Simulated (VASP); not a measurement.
# C in VASP: settings compared

The runs below take C through single point, with PBE, HSE06.

Everything below comes from runs of VASP 6.6.1. Logs are shortened: lines on timing, memory, paths and dates and some standing lists are left out, and cuts for length are marked.

## Step 1: The cell of the first run

It takes space group Fd-3m (No. 227, cubic). The conventional cell has a = 3.674 Å, b = 3.674 Å, c = 3.674 Å, α = 90.00°, β = 90.00°, γ = 90.00°. Within 2.1 Å of C (site symmetry -43m) lie 4 C at 1.59 Å.

## Step 2: Single point, PBE (strain +3.0%)

INCAR

```
SYSTEM = C
PREC     = Accurate       ! precision mode
ENCUT    = 520            ! plane-wave cutoff, eV
EDIFF    = 1E-6           ! SCF threshold, eV
ISMEAR   = 0              ! smearing method
SIGMA    = 0.01           ! smearing width, eV
LREAL    = .FALSE.        ! projectors in reciprocal space
LASPH    = .TRUE.         ! aspherical terms in the spheres
NELM     = 100            ! most SCF steps
ALGO     = Normal         ! electronic algorithm
ISIF     = 2              ! what is computed and relaxed
LWAVE    = .FALSE.        ! write WAVECAR
LCHARG   = .FALSE.        ! write CHGCAR
GGA      = PE             ! functional
NBANDS   = 11             ! bands
LUSENCCL = .FALSE.
```

KPOINTS

```
regular mesh
0
G
  8 8 8
  0 0 0
```

POSCAR

```
C
1.0
    0.0000000000      1.8368711000      1.8368711000
    1.8368711000      0.0000000000      1.8368711000
    1.8368711000      1.8368711000      0.0000000000
C
2
Direct
    0.0000000000      0.0000000000      0.0000000000
    0.2500000000      0.2500000000      0.2500000000
```

Potentials or basis: VASP PAW PBE potentials, release 64 (C).

Command:

```bash
$ cat potpaw_PBE.64/C/POTCAR > POTCAR
$ mpirun -np 1 vasp_std > vasp.out
```

OUTCAR:

```text
SYSTEM = C
   PREC = Accurate
   ENCUT = 520
   EDIFF = 1E-6
   ISMEAR = 0
   LREAL = .FALSE.
   LASPH = .TRUE.
   NELM = 100
   ISIF = 2
   GGA = PE

 ion  position               nearest neighbor table
   1  0.000  0.000  0.000-   2 1.59   2 1.59   2 1.59   2 1.59
   2  0.250  0.250  0.250-   1 1.59   1 1.59   1 1.59   1 1.59

  LATTYP: Found a face centered cubic cell.
 ALAT       =     3.6737422000

  Lattice vectors:

 A1 = (   0.0000000000,   1.8368711000,   1.8368711000)
 A2 = (   1.8368711000,   0.0000000000,   1.8368711000)
 A3 = (   1.8368711000,   1.8368711000,   0.0000000000)

Analysis of symmetry for initial positions (statically):
=====================================================================
 Subroutine PRICEL returns:
 Original cell was already a primitive cell.

 Routine SETGRP: Setting up the symmetry group for a
 face centered cubic supercell.

 Subroutine GETGRP returns: Found 48 space group operations
 (whereof 24 operations were pure point group operations)
 out of a pool of 48 trial point group operations.

The static configuration has the point symmetry T_d .
 The point group associated with its full space group is O_h .

Analysis of symmetry for dynamics (positions and initial velocities):
=====================================================================
 Subroutine PRICEL returns:
 Original cell was already a primitive cell.

 Routine SETGRP: Setting up the symmetry group for a
 face centered cubic supercell.

 Subroutine GETGRP returns: Found 48 space group operations
 (whereof 24 operations were pure point group operations)
 out of a pool of 48 trial point group operations.

The dynamic configuration has the point symmetry T_d .
 The point group associated with its full space group is O_h .

 Subroutine INISYM returns: Found 48 space group operations
 (whereof 24 operations are pure point group operations),
 and found     1 'primitive' translations

----------------------------------------------------------------------------------------

                                     Primitive cell

  volume of cell :      12.3956

  direct lattice vectors                    reciprocal lattice vectors
     0.000000000  1.836871100  1.836871100    -0.272202007  0.272202007  0.272202007
     1.836871100  0.000000000  1.836871100     0.272202007 -0.272202007  0.272202007
[... 91 lines left out ...]
   ISIF   =      2    stress and relaxation
   ISYM   =      2    0-nonsym 1-usesym 2-fastsym
   POTIM  = 0.5000    time-step for ionic-motion
   TEBEG  =    0.0;   TEEND  =   0.0 temperature during run
   PSTRESS=    0.0 pullay stress
   NELECT =       8.0000    total number of electrons
   NUPDOWN=      -1.0000    fix difference up-down
   EMIN   =  10.00;   EMAX   =-10.00  energy-range for DOS
   EFERMI =   0.00;   METHOD = LEGACY
   ISMEAR =     0;   SIGMA  =   0.01  broadening in eV -4-tet -1-fermi 0-gaus
   EFERMI_NEDOS =   21; number of points for ismear=-14 and -15
   IALGO  =     38    algorithm
   IMIX   =      4    mixing-type and parameters
     AMIX     =   0.40;   BMIX     =  1.00
     AMIX_MAG =   1.60;   BMIX_MAG =  1.00
  volume/ion in A,a.u.               =       6.20        41.82
  Fermi-wavevector in a.u.,A,eV,Ry     =   1.414760  2.673509 27.232690  2.001546
  Thomas-Fermi vector in A             =   2.536269
   LORBIT       =      0    0 simple, 1 ext, 2 COOP (PROOUT), +10 PAW based schemes
   GGA     = PE    functional components
   LHFCALC =     F    Hartree Fock is set to
   AEXX    =    0.0000 exact exchange contribution
   IVDW    =     0    specifies the selected vdW correction
   LEPSILON=     F    determine dielectric tensor
   LRPA    =     F    only Hartree local field effects (RPA)
 non-spin polarized calculation
 Gauss-broadening in eV      SIGMA  =   0.01
  energy-cutoff  :      520.00
  volume of cell :       12.40
 maximum number of plane-waves:       343
   NGX =  9   NGY =  9   NGZ =  9

 number of electron       8.0000002 magnetization

 Free energy of the ion-electron system (eV)
  ---------------------------------------------------
  ext. energy  EPLUGINS =         0.00000000
  ---------------------------------------------------
  free energy    TOTEN  =       -18.08458684 eV

  energy without entropy =      -18.08458684  energy(sigma->0) =      -18.08458684

 E-fermi :   8.5353     XC(G=0): -12.8099

 val. band max:        8.4891387674   @ k =   0.0000   0.0000   0.0000
 cond. band min:      12.4312765436   @ k =   0.3750   0.3750   0.0000
 fundamental gap:      3.9421377762
 Fermi energy:         8.5353461703

 k-point     1 :       0.0000    0.0000    0.0000
  band No.  band energies     occupation
      1     -11.8330      2.00000
      2       8.4891      2.00000
      3       8.4891      2.00000
      4       8.4891      2.00000
      5      13.8359      0.00000
      6      13.8359      0.00000
      7      13.8359      0.00000
      8      19.8493      0.00000
      9      26.6908      0.00000
     10      34.0750      0.00000
     11      34.0750      0.00000
[... 309 lines left out ...]
 k-point    24 :      -0.3750    0.2500    0.1250
  band No.  band energies     occupation
      1      -5.5871      2.00000
      2      -3.0457      2.00000
      3       2.5715      2.00000
      4       4.2043      2.00000
      5      16.4904      0.00000
      6      17.1620      0.00000
      7      20.4065      0.00000
      8      22.2978      0.00000
      9      26.0556      0.00000
     10      30.8411      0.00000
     11      33.6139      0.00000

 [... further k-points ...]

------------------------ aborting loop because EDIFF is reached ----------------------------------------

  FORCE on cell =-STRESS in cart. coord.  units (eV):
  Direction    XX          YY          ZZ          XY          YZ          ZX
  --------------------------------------------------------------------------------------
  -------------------------------------------------------------------------------------
  Total       -2.3907569     -2.3907569     -2.3907569      0.0000000      0.0000000      0.0000000
  in kB     -309.0152895   -309.0152895   -309.0152895      0.0000000      0.0000000      0.0000000
  external PRESSURE =    -309.0152895 kB  Pullay stress =       0.0000000 kB

 VOLUME and BASIS-vectors are now :
 -----------------------------------------------------------------------------
  energy-cutoff  :      520.00
  volume of cell :       12.40
      direct lattice vectors                 reciprocal lattice vectors
     0.000000000  1.836871100  1.836871100    -0.272202007  0.272202007  0.272202007
     1.836871100  0.000000000  1.836871100     0.272202007 -0.272202007  0.272202007
     1.836871100  1.836871100  0.000000000     0.272202007  0.272202007 -0.272202007

 POSITION                                       TOTAL-FORCE (eV/Angst)
 -----------------------------------------------------------------------------------
      0.00000      0.00000      0.00000         0.000000      0.000000      0.000000
      0.91844      0.91844      0.91844        -0.000000     -0.000000     -0.000000
 -----------------------------------------------------------------------------------
    total drift:                                0.000000      0.000000      0.000000

  FREE ENERGIE OF THE ION-ELECTRON SYSTEM (eV)
  ---------------------------------------------------
  free  energy   TOTEN  =       -18.0845868420 eV

  energy  without entropy=      -18.0845868420  energy(sigma->0) =      -18.08458684
```

OSZICAR:

```text
N       E                     dE             d eps       ncg     rms          rms(c)
DAV:   1     0.263316121162E+00    0.26332E+00   -0.46683E+03   652   0.714E+02
DAV:   2    -0.181749044507E+02   -0.18438E+02   -0.17717E+02   835   0.123E+02
DAV:   3    -0.185639434567E+02   -0.38904E+00   -0.38799E+00   731   0.135E+01
DAV:   4    -0.185646070555E+02   -0.66360E-03   -0.66358E-03   695   0.741E-01
DAV:   5    -0.185646079449E+02   -0.88943E-06   -0.88943E-06   739   0.249E-02    0.495E+00
DAV:   6    -0.182043405138E+02    0.36027E+00   -0.18926E-01   662   0.300E+00    0.295E+00
DAV:   7    -0.180829276411E+02    0.12141E+00   -0.23909E-01   674   0.341E+00    0.623E-01
DAV:   8    -0.180845181161E+02   -0.15905E-02   -0.69956E-03   659   0.608E-01    0.410E-02
DAV:   9    -0.180845669409E+02   -0.48825E-04   -0.64546E-05   750   0.642E-02    0.229E-02
DAV:  10    -0.180845868053E+02   -0.19864E-04   -0.16644E-05   668   0.346E-02    0.499E-03
DAV:  11    -0.180845868420E+02   -0.36738E-07   -0.25140E-07   570   0.444E-03
   1 F= -.18084587E+02 E0= -.18084587E+02  d E =-.176319E-13
```

Wall time 8.8 s (1 × NVIDIA H100 80GB with 1 thread of AMD EPYC 7R13 (Zen 3), shared host); peak memory 1.2 GiB.

What came out:

| Item | Value |
| --- | --- |
| Free energy | -18.0846 eV |
| Pressure | -30.9 GPa |
| Band gap on the k mesh | 3.94 eV (least direct gap 5.35 eV) |

Caveat: the cell differs from its parent crystal (strain +3.0%); the pressure is far from zero, so the cell isn’t at rest at this level. A k mesh can miss the band edges.

## Step 3: Single point, PBE (strain +0.5%)

INCAR

```
PREC = Accurate ; ENCUT = 520
EDIFF = 1E-6 ; ISMEAR = 0
SIGMA = 0.01 ; LREAL = False
LASPH = True ; NELM = 60
ALGO = Normal ; ISIF = 2
LWAVE = False ; LCHARG = True
GGA = PE ; LELF = True
LVHAR = True ; NBANDS = 11
LUSENCCL = False
```

KPOINTS

```
regular mesh
0
Gamma
  8 8 8
```

POSCAR

```
C
1.0
    0.0000000000      1.7922868500      1.7922868500
    1.7922868500      0.0000000000      1.7922868500
    1.7922868500      1.7922868500      0.0000000000
C
2
Direct
    0.0000000000      0.0000000000      0.0000000000
    0.2500000000      0.2500000000      0.2500000000
```

Potentials or basis: VASP PAW PBE potentials, release 64 (C).

Command:

```bash
$ cat potpaw_PBE.64/C/POTCAR > POTCAR
$ mpirun -np 1 vasp_std > vasp.out
```

OUTCAR:

```text
PREC = Accurate
   ENCUT = 520
   EDIFF = 1E-6
   ISMEAR = 0
   LREAL = False
   LASPH = True
   NELM = 60
   ISIF = 2
   GGA = PE

 ion  position               nearest neighbor table
   1  0.000  0.000  0.000-   2 1.55   2 1.55   2 1.55   2 1.55
   2  0.250  0.250  0.250-   1 1.55   1 1.55   1 1.55   1 1.55

  LATTYP: Found a face centered cubic cell.
 ALAT       =     3.5845737000

  Lattice vectors:

 A1 = (   0.0000000000,   1.7922868500,   1.7922868500)
 A2 = (   1.7922868500,   0.0000000000,   1.7922868500)
 A3 = (   1.7922868500,   1.7922868500,   0.0000000000)

Analysis of symmetry for initial positions (statically):
=====================================================================
 Subroutine PRICEL returns:
 Original cell was already a primitive cell.

 Routine SETGRP: Setting up the symmetry group for a
 face centered cubic supercell.

 Subroutine GETGRP returns: Found 48 space group operations
 (whereof 24 operations were pure point group operations)
 out of a pool of 48 trial point group operations.

The static configuration has the point symmetry T_d .
 The point group associated with its full space group is O_h .

Analysis of symmetry for dynamics (positions and initial velocities):
=====================================================================
 Subroutine PRICEL returns:
 Original cell was already a primitive cell.

 Routine SETGRP: Setting up the symmetry group for a
 face centered cubic supercell.

 Subroutine GETGRP returns: Found 48 space group operations
 (whereof 24 operations were pure point group operations)
 out of a pool of 48 trial point group operations.

The dynamic configuration has the point symmetry T_d .
 The point group associated with its full space group is O_h .

 Subroutine INISYM returns: Found 48 space group operations
 (whereof 24 operations are pure point group operations),
 and found     1 'primitive' translations

----------------------------------------------------------------------------------------

[... 119 lines left out ...]
   AEXX    =    0.0000 exact exchange contribution
   IVDW    =     0    specifies the selected vdW correction
   LEPSILON=     F    determine dielectric tensor
   LRPA    =     F    only Hartree local field effects (RPA)
 non-spin polarized calculation
 Gauss-broadening in eV      SIGMA  =   0.01
  energy-cutoff  :      520.00
  volume of cell :       11.51
 maximum number of plane-waves:       331
   NGX =  9   NGY =  9   NGZ =  9

 number of electron       8.0000000 magnetization

 Free energy of the ion-electron system (eV)
  ---------------------------------------------------
  ext. energy  EPLUGINS =         0.00000000
  ---------------------------------------------------
  free energy    TOTEN  =       -18.18381152 eV

  energy without entropy =      -18.18381152  energy(sigma->0) =      -18.18381152

 E-fermi :   9.6082     XC(G=0): -13.1757

 val. band max:        9.5150412242   @ k =   0.0000   0.0000   0.0000
 cond. band min:      13.6147870149   @ k =   0.3750   0.3750   0.0000
 fundamental gap:      4.0997457907
 Fermi energy:         9.6082212411

 k-point     1 :       0.0000    0.0000    0.0000
  band No.  band energies     occupation
      1     -11.7622      2.00000
      2       9.5150      2.00000
      3       9.5150      2.00000
      4       9.5150      2.00000
      5      15.0638      0.00000
      6      15.0638      0.00000
      7      15.0638      0.00000
      8      22.5058      0.00000
      9      28.6187      0.00000
     10      35.8858      0.00000
     11      35.8858      0.00000
[... 309 lines left out ...]
 k-point    24 :      -0.3750    0.2500    0.1250
  band No.  band energies     occupation
      1      -5.0689      2.00000
      2      -2.7022      2.00000
      3       3.2703      2.00000
      4       4.8976      2.00000
      5      17.7653      0.00000
      6      18.8344      0.00000
      7      22.3686      0.00000
      8      24.2015      0.00000
      9      27.7098      0.00000
     10      33.1592      0.00000
     11      35.6413      0.00000

 [... further k-points ...]

------------------------ aborting loop because EDIFF is reached ----------------------------------------

  FORCE on cell =-STRESS in cart. coord.  units (eV):
  Direction    XX          YY          ZZ          XY          YZ          ZX
  --------------------------------------------------------------------------------------
  -------------------------------------------------------------------------------------
  Total       -0.2868714     -0.2868714     -0.2868714     -0.0000000     -0.0000000      0.0000000
  in kB      -39.9158415    -39.9158415    -39.9158415     -0.0000000     -0.0000000      0.0000000
  external PRESSURE =     -39.9158415 kB  Pullay stress =       0.0000000 kB

 VOLUME and BASIS-vectors are now :
 -----------------------------------------------------------------------------
  energy-cutoff  :      520.00
  volume of cell :       11.51
      direct lattice vectors                 reciprocal lattice vectors
     0.000000000  1.792286850  1.792286850    -0.278973201  0.278973201  0.278973201
     1.792286850  0.000000000  1.792286850     0.278973201 -0.278973201  0.278973201
     1.792286850  1.792286850  0.000000000     0.278973201  0.278973201 -0.278973201

 POSITION                                       TOTAL-FORCE (eV/Angst)
 -----------------------------------------------------------------------------------
      0.00000      0.00000      0.00000        -0.000000     -0.000000     -0.000000
      0.89614      0.89614      0.89614         0.000000      0.000000      0.000000
 -----------------------------------------------------------------------------------
    total drift:                                0.000000      0.000000      0.000000

  FREE ENERGIE OF THE ION-ELECTRON SYSTEM (eV)
  ---------------------------------------------------
  free  energy   TOTEN  =       -18.1838115222 eV

  energy  without entropy=      -18.1838115222  energy(sigma->0) =      -18.18381152
```

stdout:

```text
Offloading initialized ...    1 GPUs detected
 POSCAR found type information on POSCAR C
 POSCAR found :  1 types and       2 ions
 scaLAPACK will be used selectively (only on CPU)
 LDA part: xc-table for (Slater+PW92), standard interpolation
 POSCAR, INCAR and KPOINTS ok, starting setup
 FFT: planning ... GRIDC
 FFT: planning ... GRID_SOFT
 FFT: planning ... GRID
 WAVECAR not read
 entering main loop
```

Run time: 6.7 s. Hardware: 1 × NVIDIA H100 80GB with 1 thread of AMD EPYC 7R13 (Zen 3), shared host; peak memory 1.2 GiB.

Results:

```yaml
Free_energy: -18.1838 eV
Pressure: -4.0 GPa
Band_gap_on_the_k_mesh: 4.10 eV (least direct gap 5.55 eV)
```

Caveat: the cell differs from its parent crystal (strain +0.5%); the pressure is far from zero, so the cell isn’t at rest at this level.

## Step 4: Single point, PBE (uniaxial z strain +0.5%)

INCAR

```
PREC = Accurate
ENCUT = 520
EDIFF = 1E-7
ISMEAR = 0
SIGMA = 0.01
LREAL = False
LASPH = True
NELM = 100
ALGO = Normal
ISIF = 2
LWAVE = False
LCHARG = False
GGA = PE
NBANDS = 11
LUSENCCL = False
```

KPOINTS is that of step 3.

POSCAR

```
C
1.0
    0.0000000000      1.7833700000      1.7922868500
    1.7833700000      0.0000000000      1.7922868500
    1.7833700000      1.7833700000      0.0000000000
C
2
Direct
    0.0000000000      0.0000000000      0.0000000000
    0.2500000000      0.2500000000      0.2500000000
```

Command:

```bash
$ cat potpaw_PBE.64/C/POTCAR > POTCAR
$ mpirun -np 1 vasp_std > vasp.out
```

Run time: 12 s. Hardware: 1 × NVIDIA H100 80GB with 1 thread of AMD EPYC 7R13 (Zen 3), shared host; peak memory 1.2 GiB.

Results (log left out):

* Free energy: -18.1845 eV
* Pressure: 0.3 GPa
* Band gap on the k mesh: 4.06 eV (least direct gap 5.53 eV)

Stress tensor (GPa, compression positive):
```
 1.82  0.00  0.00
 0.00  1.82  0.00
 0.00  0.00 -2.82
```

Levels at points of the mesh, in eV from the valence-band top:
```tsv
k point	band 2	band 3	band 4	band 5	band 6	band 7
(0.00, 0.00, 0.00)	-0.08	0.00	0.00	5.53	5.53	5.59
(0.50, 0.00, 0.00)	-13.34	-2.86	-2.77	8.37	8.43	8.78
(0.50, 0.50, 0.00)	-12.80	-6.24	-6.24	4.80	4.80	16.69
(0.50, 0.00, 0.50)	-12.73	-6.32	-6.32	4.68	4.68	16.72
```

Caveat: the cell differs from its parent crystal (uniaxial z strain +0.5%).

## Step 5: Single point, PBE (uniaxial x strain +4.0%)

INCAR

```
PREC = Accurate
ENCUT = 520
EDIFF = 1E-6
ISMEAR = 0
SIGMA = 0.01
LREAL = False
LASPH = True
NELM = 100
ALGO = Normal
ISIF = 2
LWAVE = False
LCHARG = True
GGA = PE
LELF = True
LVHAR = True
NBANDS = 11
LUSENCCL = False
```

KPOINTS

```
Automatic mesh
0
Gamma
  8 8 8
```

POSCAR

```
C
1.0
    0.0000000000      1.7833700000      1.7833700000
    1.8547048000      0.0000000000      1.7833700000
    1.8547048000      1.7833700000      0.0000000000
C
2
Direct
    0.0000000000      0.0000000000      0.0000000000
    0.2500000000      0.2500000000      0.2500000000
```

Command:

```bash
$ cat potpaw_PBE.64/C/POTCAR > POTCAR
$ mpirun -np 1 vasp_std > vasp.out
```

Wall time 54 s (1 × NVIDIA H100 80GB with 1 thread of AMD EPYC 7R13 (Zen 3), shared host); peak memory 1.2 GiB.

The run converged. Its results:

```
Free energy            : -18.1339 eV
Pressure               : -13.7 GPa
Band gap on the k mesh : 3.56 eV (least direct gap 5.14 eV)
```

Stress tensor (GPa, compression positive):
```
-37.88   0.00   0.00
  0.00  -1.56   0.00
  0.00   0.00  -1.56
```

Levels at points of the mesh, in eV from the valence-band top:
```tsv
k point	band 2	band 3	band 4	band 5	band 6	band 7
(0.00, 0.00, 0.00)	-0.60	0.00	0.00	5.14	5.14	5.61
(0.50, 0.00, 0.00)	-13.14	-3.25	-2.55	7.32	8.24	8.74
(0.50, 0.50, 0.00)	-12.49	-6.44	-6.44	4.19	4.19	16.01
(0.00, 0.50, 0.50)	-13.07	-5.88	-5.88	5.07	5.07	15.87
```

Caveat: the cell differs from its parent crystal (uniaxial x strain +4.0%); the pressure is far from zero, so the cell isn’t at rest at this level. A k mesh can miss the band edges.

(Continued in part 2 of 2.)
